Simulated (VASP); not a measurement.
# W (Tungsten): pressure against volume, fitted and tested on a withheld row

System: W (Tungsten), 1 W in the cell, space group Im-3m. From the study “A VASP study of W (Tungsten) (PBE): structure first, properties next”.

Method: PBE; plane waves and PAW (W) (VASP 6.6.1). Settings shared by all rows: PAW datasets (W), PAW release PBE 64, 9×9×9 k-mesh, ENCUT 400 eV, ISMEAR 1, SIGMA 0.2 eV. The k-sampling is coarse for a metal, so the Fermi level, pressures and the shape of the cell carry errors. All values are for a static lattice at zero temperature.

Each row is one run; the cell is scaled evenly and the fractional positions agree within 0.0002.

Computed values, one withheld:

```csv
volume (Å³/atom),pressure (GPa)
14.981,22.28
15.299,14.05
15.618,6.64
15.937,0.01
16.255,-5.91
16.574,-11.21
16.893,?
```

Q: What pressure should the row at volume = 16.893 Å³/atom hold? Fit a suitable law to the other rows.

**Law.** The bulk modulus is B = −dP/d ln V, and it changes with volume, so the pressure is fitted as a parabola in u = ln(V/15.937). In symbols, P = c0 + c1 u + c2 u², with pressure in GPa.

**Fit.** Least squares on 6 rows gives c0 = -0.0052779, c1 = -314.405 and c2 = 737.288.

| volume (Å³/atom) | u | computed | fit | computed − fit |
| --- | --- | --- | --- | --- |
| 14.981 | -0.061861 | 22.28 | 22.265 | 0.015 |
| 15.299 | -0.040856 | 14.05 | 14.071 | -0.021 |
| 15.618 | -0.020219 | 6.64 | 6.653 | -0.013 |
| 15.937 | 0 | 0.01 | -0.005 | 0.015 |
| 16.255 | 0.019757 | -5.91 | -5.929 | 0.019 |
| 16.574 | 0.039192 | -11.21 | -11.195 | -0.015 |

At V = 15.937, where u = 0, the slope gives B = −dP/d ln V = 314 GPa. The fit crosses zero pressure at u = -1.7e-5, V = 15.94 Å³/atom.

**Prediction.** At volume = 16.893 Å³/atom, u = 0.058256, so the law predicts -15.819 GPa. The computed value is -15.98 GPa, 0.161 below the prediction (1.0 % of it). The row lies beyond the fitted rows, so this is an extrapolation. The miss is 9.7 times the rms residual of the fit, 0.017.

Wall times in the study that this comes from, which may hold more runs than are used here (VASP, SCF, PBE, W, 1 atom, k-mesh 9×9×9, cutoff 400 eV): 4 runs, 2.4 to 2.6 s each, on 2 MPI ranks of AMD EPYC 7R43 (Zen 3), shared host.

[Lines on the potential files, build, host, timing and source positions are cut from VASP's logs without a mark.]

[Logs are printed without paths, hosts, clocks, repeated set-up lines and the standing remarks that a program may print on its own settings, such as how far it seeks lower states.]

[Hosts, paths, dates, database ids (printed as entryN), source tags and the programs' standing remarks are cut or masked in the printed files.]

[A measured line is paired with the nearest computed mode of its activity, which favours agreement.]

[In band tables of VASP the shares of atoms and orbitals are scaled to a sum of 1 inside the atoms' spheres.]
